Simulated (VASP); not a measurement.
# K2RbYV2O8 (P-3m1) in VASP: electric field gradients with LDA

Aim: the electric field gradients of K2RbYV2O8 with LDA.

Program: VASP 6.6.1. These are calculated values, not measurements. Logs are shortened: lines on timing, memory, paths and dates and some standing lists are left out, and cuts for length are marked.

**1. The cell of the first run**

It takes space group P-3m1 (No. 164, trigonal). The conventional cell has a = 6.041 Å, b = 6.041 Å, c = 7.855 Å, α = 90.00°, β = 90.00°, γ = 120.00°. K (site symmetry 3m) has 10 O at 2.64 to 3.37 Å and 4 V at 3.51 to 3.53 Å within 3.6 Å. Rb (site symmetry -3m) has 12 O at 3.16 to 3.50 Å and 2 Y at 3.93 Å and 6 V at 4.01 Å and 6 K at 4.20 Å within 4.3 Å. Y (site symmetry -3m) has 6 O at 2.27 Å within 3.0 Å. V (site symmetry 3m) has 4 O at 1.68 to 1.77 Å within 2.2 Å. O (site symmetry 3m) has 1 V at 1.68 Å within 2.2 Å. Within 2.3 Å of O (site symmetry m) lie 1 V at 1.77 Å and 1 Y at 2.27 Å.

**2. Electric field gradients, LDA**

The input, INCAR:

```
ALGO = Normal ; EDIFF = 1E-8
ENCUT = 910 ; GGA_COMPAT = False
ISIF = 2 ; ISMEAR = -1
LASPH = True ; LCHARG = False
LEFG = True ; LREAL = False
LWAVE = False ; NBANDS = 69
NELM = 120 ; PREC = Accurate
SIGMA = 0.02
```

The input, KPOINTS:

```
k-points
0
Gamma
  5 5 3
```

The input, POSCAR:

```
K2RbYV2O8
1.0
    6.0413481376      0.0000000000      0.0000000000
   -3.0206740688      5.2319609603      0.0000000000
    0.0000000000      0.0000000000      7.8545620000
K Rb Y V O
2 1 1 2 8
Direct
    0.3333333333      0.6666666667      0.7020420000
    0.6666666667      0.3333333333      0.2979580000
    0.0000000000      0.0000000000      0.0000000000
    0.0000000000      0.0000000000      0.5000000000
    0.3333333333      0.6666666667      0.2527250000
    0.6666666667      0.3333333333      0.7472750000
    0.3333333333      0.6666666667      0.0385450000
    0.6666666667      0.3333333333      0.9614550000
    0.1744830000      0.8255170000      0.3291390000
    0.8255170000      0.1744830000      0.6708610000
    0.1744830000      0.3489660000      0.3291390000
    0.8255170000      0.6510340000      0.6708610000
    0.6510340000      0.8255170000      0.3291390000
    0.3489660000      0.1744830000      0.6708610000
```

Potentials or basis: VASP PAW LDA potentials, release 64 (K_sv, Rb_sv, Y_sv, V_sv, O_h).

Launch:

```sh
$ cat potpaw_LDA.64/K_sv/POTCAR potpaw_LDA.64/Rb_sv/POTCAR potpaw_LDA.64/Y_sv/POTCAR potpaw_LDA.64/V_sv/POTCAR potpaw_LDA.64/O_h/POTCAR > POTCAR
$ mpirun -np 1 vasp_std > vasp.out
```

OUTCAR:

```text
EDIFF = 1E-8
   ENCUT = 910
   ISIF = 2
   ISMEAR = -1
   LASPH = True
   LREAL = False
   NELM = 120
   PREC = Accurate

 ion  position               nearest neighbor table
   1  0.333  0.667  0.702-   7 2.64   4 3.83   4 3.83   4 3.83   3 4.20   3 4.20   3 4.20
   2  0.667  0.333  0.298-   8 2.64   4 3.83   4 3.83   4 3.83   3 4.20   3 4.20   3 4.20
   3  0.000  0.000  0.000-  13 3.16  14 3.16   9 3.16  10 3.16  11 3.16  12 3.16   7 3.50   8 3.50
                             8 3.50   7 3.50   8 3.50   7 3.50   4 3.93   4 3.93   6 4.01   5 4.01
   4  0.000  0.000  0.500-  13 2.27  14 2.27   9 2.27  10 2.27  11 2.27  12 2.27   1 3.83   2 3.83
                             2 3.83   1 3.83   2 3.83   1 3.83   3 3.93   3 3.93
   5  0.333  0.667  0.253-   7 1.68   9 1.77  13 1.77  11 1.77   3 4.01   3 4.01   3 4.01
   6  0.667  0.333  0.747-   8 1.68  10 1.77  14 1.77  12 1.77   3 4.01   3 4.01   3 4.01
   7  0.333  0.667  0.039-   5 1.68   1 2.64   3 3.50   3 3.50   3 3.50
   8  0.667  0.333  0.961-   6 1.68   2 2.64   3 3.50   3 3.50   3 3.50
   9  0.174  0.826  0.329-   5 1.77   4 2.27   3 3.16
  10  0.826  0.174  0.671-   6 1.77   4 2.27   3 3.16
  11  0.174  0.349  0.329-   5 1.77   4 2.27   3 3.16
  12  0.826  0.651  0.671-   6 1.77   4 2.27   3 3.16
  13  0.651  0.826  0.329-   5 1.77   4 2.27   3 3.16
  14  0.349  0.174  0.671-   6 1.77   4 2.27   3 3.16

  LATTYP: Found a hexagonal cell.
 ALAT       =     6.0413481376
 C/A-ratio  =     1.3001339802

  Lattice vectors:

 A1 = (   6.0413481376,   0.0000000000,   0.0000000000)
 A2 = (  -3.0206740688,   5.2319609603,   0.0000000000)
 A3 = (   0.0000000000,   0.0000000000,   7.8545620000)

Analysis of symmetry for initial positions (statically):
=====================================================================
 Subroutine PRICEL returns:
 Original cell was already a primitive cell.

 Routine SETGRP: Setting up the symmetry group for a
 hexagonal supercell.

 Subroutine GETGRP returns: Found 12 space group operations
 (whereof 12 operations were pure point group operations)
 out of a pool of 24 trial point group operations.

The static configuration has the point symmetry D_3d.

Analysis of symmetry for dynamics (positions and initial velocities):
=====================================================================
 Subroutine PRICEL returns:
 Original cell was already a primitive cell.

 Routine SETGRP: Setting up the symmetry group for a
 hexagonal supercell.

 Subroutine GETGRP returns: Found 12 space group operations
 (whereof 12 operations were pure point group operations)
 out of a pool of 24 trial point group operations.

The dynamic configuration has the point symmetry D_3d.

 Subroutine INISYM returns: Found 12 space group operations
 (whereof 12 operations are pure point group operations),
 and found     1 'primitive' translations

----------------------------------------------------------------------------------------

                                     Primitive cell

  volume of cell :     248.2678

  direct lattice vectors                    reciprocal lattice vectors
     6.041348138  0.000000000  0.000000000     0.165525968  0.095566462  0.000000000
    -3.020674069  5.231960960  0.000000000     0.000000000  0.191132925  0.000000000
     0.000000000  0.000000000  7.854562000     0.000000000  0.000000000  0.127314547

  length of vectors
     6.041348138  6.041348138  7.854562000     0.191132925  0.191132925  0.127314547

  position of ions in fractional coordinates (direct lattice)
     0.333333333  0.666666667  0.702042000
     0.666666667  0.333333333  0.297958000
     0.000000000  0.000000000  0.000000000
     0.000000000  0.000000000  0.500000000
     0.333333333  0.666666667  0.252725000
     0.666666667  0.333333333  0.747275000
     0.333333333  0.666666667  0.038545000
     0.666666667  0.333333333  0.961455000
     0.174483000  0.825517000  0.329139000
     0.825517000  0.174483000  0.670861000
     0.174483000  0.348966000  0.329139000
     0.825517000  0.651034000  0.670861000
     0.651034000  0.825517000  0.329139000
     0.348966000  0.174483000  0.670861000

  ion indices of the primitive-cell ions
[... 115 lines left out ...]
  ---------------------------------------------------
  ext. energy  EPLUGINS =         0.00000000
  ---------------------------------------------------
  free energy    TOTEN  =      -112.13593516 eV

  energy without entropy =     -112.13593516  energy(sigma->0) =     -112.13593516

 E-fermi :   0.4107     XC(G=0):  -9.5121

 val. band max:       -0.2523538351   @ k =   0.4000  -0.0000   0.0000
 cond. band min:       2.8690713831   @ k =   0.0000   0.0000   0.0000
 fundamental gap:      3.1214252182
 Fermi energy:         0.4107357612

 k-point     1 :       0.0000    0.0000    0.0000
  band No.  band energies     occupation
      1     -62.9968      2.00000
      2     -62.9968      2.00000
      3     -39.7407      2.00000
      4     -37.3613      2.00000
      5     -37.3610      2.00000
      6     -37.3520      2.00000
[... 841 lines left out ...]
     67       6.4137      0.00000
     68       6.5083      0.00000
 [bands above 68 left out]

------------------------ aborting loop because EDIFF is reached ----------------------------------------

  FORCE on cell =-STRESS in cart. coord.  units (eV):
  Direction    XX          YY          ZZ          XY          YZ          ZX
  --------------------------------------------------------------------------------------
  -------------------------------------------------------------------------------------
  Total      -12.5801290    -12.5801290    -13.4564800      0.0000000      0.0000000     -0.0000000
  in kB      -81.1849164    -81.1849164    -86.8403816      0.0000000      0.0000000     -0.0000000
  external PRESSURE =     -83.0700715 kB  Pullay stress =       0.0000000 kB

 VOLUME and BASIS-vectors are now :
 -----------------------------------------------------------------------------
  energy-cutoff  :      910.00
  volume of cell :      248.27
      direct lattice vectors                 reciprocal lattice vectors
     6.041348138  0.000000000  0.000000000     0.165525968  0.095566462  0.000000000
    -3.020674069  5.231960960  0.000000000     0.000000000  0.191132925  0.000000000
     0.000000000  0.000000000  7.854562000     0.000000000  0.000000000  0.127314547

 POSITION                                       TOTAL-FORCE (eV/Angst)
 -----------------------------------------------------------------------------------
     -0.00000      3.48797      5.51423         0.000000     -0.000000      0.020574
      3.02067      1.74399      2.34033        -0.000000     -0.000000     -0.020574
      0.00000      0.00000      0.00000         0.000000     -0.000000      0.000000
      0.00000      0.00000      3.92728        -0.000000     -0.000000      0.000000
     -0.00000      3.48797      1.98504         0.000000     -0.000000     -0.209296
      3.02067      1.74399      5.86952         0.000000     -0.000000      0.209296
     -0.00000      3.48797      0.30275         0.000000     -0.000000      1.245526
      3.02067      1.74399      7.55181        -0.000000     -0.000000     -1.245526
     -1.43951      4.31907      2.58524         0.685395     -0.395713     -0.207342
      4.46018      0.91289      5.26932        -0.685395      0.395713      0.207342
      0.00000      1.82578      2.58524        -0.000000      0.791426     -0.207342
      3.02067      3.40618      5.26932         0.000000     -0.791426      0.207342
      1.43951      4.31907      2.58524        -0.685395     -0.395713     -0.207342
      1.58117      0.91289      5.26932         0.685395      0.395713      0.207342
 -----------------------------------------------------------------------------------
    total drift:                                0.000000      0.000000      0.000000

  FREE ENERGIE OF THE ION-ELECTRON SYSTEM (eV)
  ---------------------------------------------------
  free  energy   TOTEN  =      -112.1359351646 eV

  energy  without entropy=     -112.1359351646  energy(sigma->0) =     -112.13593516

 Electric field gradients (V/A^2)
---------------------------------------------------------------------
 ion       V_xx      V_yy      V_zz      V_xy      V_xz      V_yz
---------------------------------------------------------------------
   1       1.972     1.971    -3.943    -0.000     0.000    -0.000
   2       1.972     1.971    -3.943    -0.000     0.000    -0.000
   3      11.264    11.264   -22.528    -0.000     0.000    -0.000
   4       6.810     6.810   -13.621     0.000    -0.000     0.000
   5      11.747    11.748   -23.495     0.001    -0.000     0.000
   6      11.747    11.748   -23.495     0.001    -0.000     0.000
   7       0.602     0.605    -1.208     0.003    -0.000     0.000
   8       0.602     0.605    -1.208     0.003    -0.000     0.000
   9       6.487     5.176   -11.663    -1.136   -10.836     6.256
  10       6.487     5.176   -11.663    -1.136   -10.836     6.256
  11       4.514     7.149   -11.663     0.003     0.000   -12.512
  12       4.514     7.149   -11.663     0.003     0.000   -12.512
  13       6.488     5.175   -11.663     1.142    10.836     6.256
  14       6.488     5.175   -11.663     1.142    10.836     6.256
---------------------------------------------------------------------

 Electric field gradients after diagonalization (V/A^2)
 (convention: |V_zz| > |V_xx| > |V_yy|)
----------------------------------------------------------------------
 ion       V_xx      V_yy      V_zz     asymmetry (V_yy - V_xx)/ V_zz
----------------------------------------------------------------------
   1       1.972     1.971    -3.943       0.000
   2       1.972     1.971    -3.943       0.000
   3      11.264    11.264   -22.528       0.000
   4       6.810     6.810   -13.621       0.000
   5      11.749    11.747   -23.495       0.000
   6      11.749    11.747   -23.495       0.000
   7       0.607     0.601    -1.208       0.005
   8       0.607     0.601    -1.208       0.005
   9      13.391     4.520   -17.911       0.495
  10      13.391     4.520   -17.911       0.495
  11      13.396     4.514   -17.910       0.496
  12      13.396     4.514   -17.910       0.496
  13      13.396     4.514   -17.910       0.496
  14      13.396     4.514   -17.910       0.496
----------------------------------------------------------------------

           NMR quadrupolar parameters

 Cq : quadrupolar parameter    Cq=e*Q*V_zz/h
 eta: asymmetry parameters     (V_yy - V_xx)/ V_zz
 Q  : nuclear electric quadrupole moment in mb (millibarn)
----------------------------------------------------------------------
 ion       Cq(MHz)       eta       Q (mb)
----------------------------------------------------------------------
   1      -0.010       0.000       1.000
   2      -0.010       0.000       1.000
   3      -0.054       0.000       1.000
   4      -0.033       0.000       1.000
   5      -0.057       0.000       1.000
   6      -0.057       0.000       1.000
   7      -0.003       0.005       1.000
   8      -0.003       0.005       1.000
   9      -0.043       0.495       1.000
  10      -0.043       0.495       1.000
  11      -0.043       0.496       1.000
  12      -0.043       0.496       1.000
  13      -0.043       0.496       1.000
  14      -0.043       0.496       1.000
----------------------------------------------------------------------
```

Run time: 11 min. Hardware: 1 thread of Intel Xeon 6975P-C (Granite Rapids), shared host; peak memory 0.77 GiB.

Results:

```
Free energy                             : -112.1359 eV
Pressure                                : -8.3 GPa
Largest force                           : 1.246 eV/Å
Band gap on the k mesh                  : 3.12 eV (least direct gap 3.25 eV)
Largest electric field gradient by atom : K -3.9; Rb -22.5; Y -13.6; V -23.5; O -1.2, -17.9 (each value once) V/Å²
```

Forces on the atoms (eV/Å):
```
K    0.000  0.000  0.021
K    0.000  0.000 -0.021
Rb   0.000  0.000  0.000
Y    0.000  0.000  0.000
V    0.000  0.000 -0.209
V    0.000  0.000  0.209
O    0.000  0.000  1.246
O    0.000  0.000 -1.246
O    0.685 -0.396 -0.207
O   -0.685  0.396  0.207
O    0.000  0.791 -0.207
O    0.000 -0.791  0.207
O   -0.685 -0.396 -0.207
O    0.685  0.396  0.207
```

Stress tensor (GPa, compression positive):
```
-8.12  0.00  0.00
 0.00 -8.12  0.00
 0.00  0.00 -8.68
```

Levels at points of the mesh, in eV from the valence-band top:
```
           k point  band 54  band 55  band 56  band 57  band 58  band 59
(0.00, 0.00, 0.00)    -0.14    -0.13    -0.13     3.12     3.12     3.75
```

Electric field gradients, principal values (V/Å²):
```csv
atom,least,middle,greatest (by size)
1 K,1.971,1.972,-3.943
2 K,1.971,1.972,-3.943
3 Rb,11.264,11.264,-22.528
4 Y,6.810,6.810,-13.621
5 V,11.747,11.749,-23.495
6 V,11.747,11.749,-23.495
7 O,0.601,0.607,-1.208
8 O,0.601,0.607,-1.208
9 O,4.520,13.391,-17.911
10 O,4.520,13.391,-17.911
11 O,4.514,13.396,-17.910
12 O,4.514,13.396,-17.910
13 O,4.514,13.396,-17.910
14 O,4.514,13.396,-17.910
```

Caveat: the cell stands under tension; without QUAD_EFG the Cq values of the log hold for a quadrupole moment of 1 mb, not for the nuclei; forces of over 1 eV/Å act on the atoms, so gaps and moduli don't describe the material at rest. A k mesh can miss the band edges.
